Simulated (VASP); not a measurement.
**Vibrations of SnS2: a test of the settings**

Aim: test the modes of SnS2 against the numerical settings. The starting structure is a cell with measured lattice constants from the literature and the atomic positions of a computed structure of the Materials Project.

Calculated with VASP 6.6.1; Kohn-Sham DFT with plane waves and PAW; LDA.

**1. The structure**

The structure is trigonal, space group P-3m1 (No. 164). Conventional cell: a = 3.646 Å, b = 3.646 Å, c = 5.893 Å, α = 90.00°, β = 90.00°, γ = 120.00°. Sn has 6 S at 2.52 Å nearest. S has 3 Sn at 2.52 Å nearest. Farther neighbours and most contacts between anions are not listed.

As a file:

```xyz
3
Lattice="3.6456 0.0000 0.0000 -1.8228 3.1572 0.0000 0.0000 0.0000 5.8934" Properties=species:S:1:pos:R:3 pbc="T T T"
Sn    0.0000    0.0000    0.0000
S     1.8228    1.0524    4.5105
S     0.0000    2.1048    1.3829
```

**2. Reference modes**

The cell comes from a relaxation at this level, not shown (65.06 Å³).

File INCAR:

```
SYSTEM = SnS2
PREC = Accurate
ENCUT = 450
EDIFF = 1E-08
NELM = 100
ISMEAR = 0
SIGMA = 0.03
LREAL = .FALSE.
ALGO = Normal
GGA = CA
NBANDS = 19
LORBIT = 11
LWAVE = .FALSE.
LCHARG = .FALSE.
KPAR = 4
IBRION = 8
LEPSILON = .TRUE.
LPEAD = .TRUE.
ISIF = 2
```

File POSCAR:

```
SnS2
1.0
    3.6315740732      0.0000000000      0.0000000000
   -1.8157870366      3.1450354031      0.0000000000
    0.0000000000      0.0000000000      5.6964194191
Sn S
1 2
Direct
    0.0000000000      0.0000000000      0.0000000000
    0.6666666667      0.3333333333      0.7424666717
    0.3333333333      0.6666666667      0.2575333283
```

File KPOINTS:

```
Automatic mesh
0
Gamma
10 10 6
0 0 0
```

The projector-augmented-wave data sets are Sn_d and S (LDA family, release 64).

On the command line:

```sh
> mpirun -np 4 vasp_std
```

The log of the run:

```text
[banner, memory and clock lines left out]
running    4 mpi-ranks, on    1 nodes
 distrk:  each k-point on    1 cores,    4 groups
 distr:  one band on    1 cores,    1 groups

 POSCAR found type information on POSCAR SnS
 POSCAR found :  2 types and       3 ions
 LDA part: xc-table for (Slater(with rela. corr.)+CA(PZ))
 , standard interpolation
 POSCAR, INCAR and KPOINTS ok, starting setup
 FFT: planning ... GRIDC
 FFT: planning ... GRID_SOFT
 FFT: planning ... GRID
 WAVECAR not read
 entering main loop
       N       E                     dE             d eps       ncg     rms          rms(c)
DAV:   1     0.198464955712E+03    0.19846E+03   -0.11619E+04  2825   0.149E+03
DAV:   2     0.705486243167E+01   -0.19141E+03   -0.18480E+03  2956   0.392E+02
DAV:   3    -0.148307555349E+02   -0.21886E+02   -0.21428E+02  3447   0.117E+02
DAV:   4    -0.155713431525E+02   -0.74059E+00   -0.73924E+00  3324   0.225E+01
DAV:   5    -0.155921846101E+02   -0.20841E-01   -0.20839E-01  3947   0.387E+00    0.892E+00
DAV:   6    -0.151225397372E+02    0.46964E+00   -0.92680E-01  4171   0.108E+01    0.625E+00
DAV:   7    -0.150778611901E+02    0.44679E-01   -0.26284E-01  3440   0.328E+00    0.180E+00
DAV:   8    -0.150730863886E+02    0.47748E-02   -0.25917E-02  3711   0.157E+00    0.611E-01
DAV:   9    -0.150726744528E+02    0.41194E-03   -0.20366E-03  3126   0.344E-01    0.154E-01
DAV:  10    -0.150726708721E+02    0.35807E-05   -0.33512E-04  3591   0.124E-01    0.689E-02
DAV:  11    -0.150726715276E+02   -0.65553E-06   -0.23762E-05  3045   0.314E-02    0.130E-02
DAV:  12    -0.150726711660E+02    0.36167E-06   -0.20682E-06  3562   0.994E-03    0.975E-03
DAV:  13    -0.150726712893E+02   -0.12335E-06   -0.52421E-07  3568   0.705E-03    0.213E-03
DAV:  14    -0.150726712830E+02    0.63337E-08   -0.58538E-08  3069   0.154E-03
   1 F= -.15072671E+02 E0= -.15072671E+02  d E =-.292462E-24
 Linear response reoptimize wavefunctions to high precision
DAV:   1    -0.150726712828E+02    0.22328E-09   -0.55441E-09  3081   0.601E-04
DAV:   2    -0.150726712828E+02   -0.11369E-10   -0.27736E-10  1746   0.129E-04
 Linear response to external field (no local field effect), progress :
  Direction:   1
       N       E                     dE             d eps       ncg     rms          rms(c)
RMM:   1    -0.635404757881E+00   -0.63540E+00    0.14762E+00  2507   0.102E+01
RMM:   2    -0.162251367221E+01   -0.98711E+00   -0.19663E-01  3180   0.239E+00
RMM:   3    -0.163212525162E+01   -0.96116E-02   -0.13926E-02  3248   0.542E-01
RMM:   4    -0.163229701575E+01   -0.17176E-03   -0.84836E-04  3291   0.149E-01
RMM:   5    -0.163231563631E+01   -0.18621E-04   -0.83424E-05  3446   0.397E-02
RMM:   6    -0.163231671905E+01   -0.10827E-05   -0.54128E-06  3355   0.109E-02
RMM:   7    -0.163231678884E+01   -0.69788E-07   -0.57996E-07  3478   0.344E-03
RMM:   8    -0.163231679615E+01   -0.73107E-08    0.41223E-08  3163   0.923E-04
 change of polarisation eV/A/(eV/A) component  1 :     3.265    -0.869    -0.136
 dielectric tensor                  component  1 :    10.080    -2.416    -0.379
 Linear response to external field (no local field effect), progress :
  Direction:   2
       N       E                     dE             d eps       ncg     rms          rms(c)
RMM:   1    -0.665870548504E+00   -0.66587E+00    0.11300E+00  2525   0.100E+01
RMM:   2    -0.159624640246E+01   -0.93038E+00   -0.16817E-01  3208   0.233E+00
RMM:   3    -0.160855046304E+01   -0.12304E-01   -0.14790E-02  3270   0.531E-01
RMM:   4    -0.160870025244E+01   -0.14979E-03   -0.80050E-04  3287   0.142E-01
RMM:   5    -0.160871718909E+01   -0.16937E-04   -0.84924E-05  3473   0.372E-02
RMM:   6    -0.160871803030E+01   -0.84121E-06   -0.40257E-06  3362   0.959E-03
RMM:   7    -0.160871810588E+01   -0.75578E-07   -0.49454E-07  3479   0.312E-03
RMM:   8    -0.160871811066E+01   -0.47889E-08   -0.30648E-07  3152   0.881E-04
RMM:   9    -0.160871810796E+01    0.27000E-08   -0.52247E-07  2379   0.256E-04
RMM:  10    -0.160871811133E+01   -0.33705E-08   -0.63585E-07  1130   0.135E-04
RMM:  11    -0.160871811182E+01   -0.48492E-09   -0.85424E-08   623   0.112E-04
 change of polarisation eV/A/(eV/A) component  2 :    -0.869     3.217    -0.361
 dielectric tensor                  component  2 :    -2.416     9.949    -1.003
 Linear response to external field (no local field effect), progress :
  Direction:   3
       N       E                     dE             d eps       ncg     rms          rms(c)
RMM:   1    -0.692233502425E+00   -0.69223E+00    0.31764E-01  2514   0.951E+00
RMM:   2    -0.160927462596E+01   -0.91704E+00   -0.20998E-01  3232   0.232E+00
RMM:   3    -0.161849075679E+01   -0.92161E-02   -0.92427E-03  3233   0.491E-01
RMM:   4    -0.161867751713E+01   -0.18676E-03   -0.57869E-04  3249   0.131E-01
RMM:   5    -0.161869206310E+01   -0.14546E-04   -0.57220E-05  3410   0.356E-02
RMM:   6    -0.161869294560E+01   -0.88250E-06   -0.51347E-06  3335   0.986E-03
RMM:   7    -0.161869303579E+01   -0.90185E-07   -0.19007E-06  3386   0.313E-03
RMM:   8    -0.161869303992E+01   -0.41316E-08    0.11174E-06  3036   0.899E-04
RMM:   9    -0.161869303714E+01    0.27725E-08   -0.52965E-07  2214   0.255E-04
RMM:  10    -0.161869304137E+01   -0.42246E-08   -0.11716E-07  1081   0.121E-04
RMM:  11    -0.161869304177E+01   -0.40201E-09   -0.77621E-08   623   0.944E-05
[...]
RMM:   4    -0.215145074177E+00    0.28695E-03   -0.85867E-05 13183   0.748E-02    0.173E-02
RMM:   5    -0.215092287734E+00    0.52786E-04   -0.10133E-05 13437   0.237E-02    0.622E-03
RMM:   6    -0.215099854618E+00   -0.75669E-05   -0.10091E-06 13910   0.834E-03    0.206E-03
RMM:   7    -0.215104550180E+00   -0.46956E-05   -0.37273E-07 13990   0.301E-03    0.936E-04
RMM:   8    -0.215107196942E+00   -0.26468E-05   -0.22936E-07 14053   0.127E-03    0.627E-05
RMM:   9    -0.215106486646E+00    0.71030E-06   -0.12519E-07 14075   0.525E-04    0.551E-05
RMM:  10    -0.215106416719E+00    0.69927E-07   -0.29735E-08 14300   0.259E-04    0.137E-05
RMM:  11    -0.215106349170E+00    0.67550E-07   -0.53439E-09 14419   0.133E-04    0.414E-06
RMM:  12    -0.215106331454E+00    0.17716E-07    0.43293E-09 14390   0.758E-05    0.431E-06
RMM:  13    -0.215106362307E+00   -0.30854E-07    0.26974E-09 13102   0.500E-05    0.961E-06
RMM:  14    -0.215106348521E+00    0.13786E-07    0.55533E-09 12847   0.359E-05    0.545E-06
RMM:  15    -0.215106334777E+00    0.13744E-07    0.16124E-09 12123   0.281E-05    0.385E-06
RMM:  16    -0.215106341793E+00   -0.70160E-08    0.55085E-10  8931   0.235E-05    0.410E-06
 first order change of Fermi-energy  -0.13740E-03
 force on displaced ion       1 direction 1 :  -6.491   0.000   0.000
 Born effective charge ion    1 direction 1 :   4.917   0.000   0.000
 Linear response progress:
  Degree of freedom:   2/  4
       N       E                     dE             d eps       ncg     rms          rms(c)
RMM:   1    -0.226272318924E+00   -0.22627E+00    0.11398E+00  3369   0.152E+01
RMM:   2    -0.230516358373E+00   -0.42440E-02   -0.15922E-02  4957   0.968E-01    0.213E-01
RMM:   3    -0.229503276985E+00    0.10131E-02   -0.92327E-04  5278   0.279E-01    0.121E-01
RMM:   4    -0.228827853673E+00    0.67542E-03   -0.28770E-04  5444   0.113E-01    0.396E-02
RMM:   5    -0.228573010364E+00    0.25484E-03   -0.64297E-05  5525   0.528E-02    0.131E-02
RMM:   6    -0.228556081245E+00    0.16929E-04   -0.85310E-06  5659   0.179E-02    0.616E-03
RMM:   7    -0.228597274950E+00   -0.41194E-04   -0.17114E-06  5520   0.795E-03    0.103E-03
RMM:   8    -0.228592475786E+00    0.47992E-05   -0.23129E-07  5474   0.271E-03    0.735E-04
RMM:   9    -0.228597454837E+00   -0.49791E-05   -0.36760E-07  5850   0.901E-04    0.135E-04
RMM:  10    -0.228596501213E+00    0.95362E-06    0.12493E-07  5863   0.363E-04    0.839E-05
RMM:  11    -0.228597078184E+00   -0.57697E-06    0.11843E-07  5957   0.166E-04    0.160E-05
RMM:  12    -0.228597049672E+00    0.28511E-07   -0.19721E-08  5969   0.769E-05    0.240E-05
RMM:  13    -0.228597145160E+00   -0.95488E-07    0.38952E-08  5919   0.458E-05    0.316E-06
RMM:  14    -0.228597156999E+00   -0.11839E-07   -0.84295E-11  5903   0.324E-05    0.295E-06
RMM:  15    -0.228597177188E+00   -0.20189E-07   -0.10317E-08  5405   0.276E-05    0.636E-07
RMM:  16    -0.228597169807E+00    0.73813E-08   -0.59193E-09  4163   0.253E-05    0.346E-07
 first order change of Fermi-energy   0.75878E-04
 force on displaced ion       1 direction 3 :  -0.000   0.000 -17.419
 Born effective charge ion    1 direction 3 :   0.000  -0.000   2.122
 Linear response progress:
  Degree of freedom:   3/  4
       N       E                     dE             d eps       ncg     rms          rms(c)
RMM:   1    -0.101357923024E+00   -0.10136E+00    0.15839E-02 26566   0.190E+00
RMM:   2    -0.100785038820E+00    0.57288E-03   -0.21992E-03 20261   0.367E-01    0.126E-01
RMM:   3    -0.101184107311E+00   -0.39907E-03   -0.43450E-04 22330   0.118E-01    0.550E-02
RMM:   4    -0.101528518086E+00   -0.34441E-03   -0.88649E-05 22307   0.576E-02    0.129E-02
RMM:   5    -0.101547414899E+00   -0.18897E-04   -0.69484E-06 23190   0.165E-02    0.676E-03
RMM:   6    -0.101531152907E+00    0.16262E-04   -0.43155E-07 23310   0.450E-03    0.336E-03
RMM:   7    -0.101538367850E+00   -0.72149E-05    0.25365E-08 23503   0.164E-03    0.702E-04
RMM:   8    -0.101537727600E+00    0.64025E-06    0.23148E-06 25172   0.565E-04    0.215E-04
RMM:   9    -0.101537051871E+00    0.67573E-06    0.79709E-07 23809   0.192E-04    0.771E-05
RMM:  10    -0.101537260434E+00   -0.20856E-06    0.79551E-08 24415   0.845E-05    0.517E-06
RMM:  11    -0.101537268292E+00   -0.78582E-08    0.29888E-07 25036   0.437E-05    0.333E-06
RMM:  12    -0.101537248706E+00    0.19587E-07    0.60453E-08 23213   0.290E-05    0.810E-07
RMM:  13    -0.101537252482E+00   -0.37763E-08   -0.16216E-08 19187   0.255E-05    0.356E-07
 first order change of Fermi-energy   0.11364E-04
 force on displaced ion       2 direction 1 :  -4.285   0.000   0.000
 Born effective charge ion    2 direction 1 :  -2.459  -0.001  -0.000
 Linear response progress:
  Degree of freedom:   4/  4
       N       E                     dE             d eps       ncg     rms          rms(c)
RMM:   1    -0.123786512785E+00   -0.12379E+00    0.70915E-03  6198   0.202E+00
RMM:   2    -0.120774425322E+00    0.30121E-02   -0.29325E-03  4989   0.333E-01    0.177E-01
RMM:   3    -0.120699585757E+00    0.74840E-04   -0.38782E-04  5296   0.109E-01    0.747E-02
RMM:   4    -0.120756270035E+00   -0.56684E-04   -0.73298E-05  5391   0.520E-02    0.316E-02
RMM:   5    -0.120805736913E+00   -0.49467E-04   -0.19989E-05  5335   0.256E-02    0.937E-03
RMM:   6    -0.120802280997E+00    0.34559E-05   -0.16439E-06  5399   0.739E-03    0.245E-03
RMM:   7    -0.120803884482E+00   -0.16035E-05   -0.79610E-08  5379   0.204E-03    0.986E-04
RMM:   8    -0.120806810733E+00   -0.29263E-05    0.78514E-08  5421   0.766E-04    0.183E-04
RMM:   9    -0.120806616956E+00    0.19378E-06    0.15343E-06  5555   0.307E-04    0.950E-05
RMM:  10    -0.120806427239E+00    0.18972E-06   -0.14645E-07  5753   0.124E-04    0.127E-05
RMM:  11    -0.120806441251E+00   -0.14012E-07   -0.36517E-07  5784   0.529E-05    0.570E-06
RMM:  12    -0.120806438765E+00    0.24868E-08   -0.12408E-07  5707   0.346E-05    0.282E-06
RMM:  13    -0.120806451690E+00   -0.12925E-07   -0.14028E-07  5323   0.293E-05    0.121E-06
RMM:  14    -0.120806446041E+00    0.56490E-08   -0.12437E-07  3910   0.277E-05    0.332E-07
RMM:  15    -0.120806450301E+00   -0.42603E-08   -0.12313E-07  3208   0.268E-05    0.933E-08
 first order change of Fermi-energy   0.76094E+00
 force on displaced ion       2 direction 3 :   0.000   0.000  -9.955
 Born effective charge ion    2 direction 3 :   0.000   0.000  -1.064
 Born effective charges drift removed
 Linear response finished
```

Wall time 16 min (4 MPI ranks of AMD EPYC 7R43, shared host); peak memory 2.9 GiB.

Lines that name or quote the potential files are left out of all logs, and their timing lines are given in words.

(Part 1 of 3 ends here.)

[Lines on the potential files, build, host, timing and source positions are cut from VASP's logs without a mark.]

[Logs are printed without paths, hosts, clocks, repeated set-up lines and the standing remarks that a program may print on its own settings, such as how far it seeks lower states.]

[Hosts, paths, dates, database ids (printed as entryN), source tags and the programs' standing remarks are cut or masked in the printed files.]
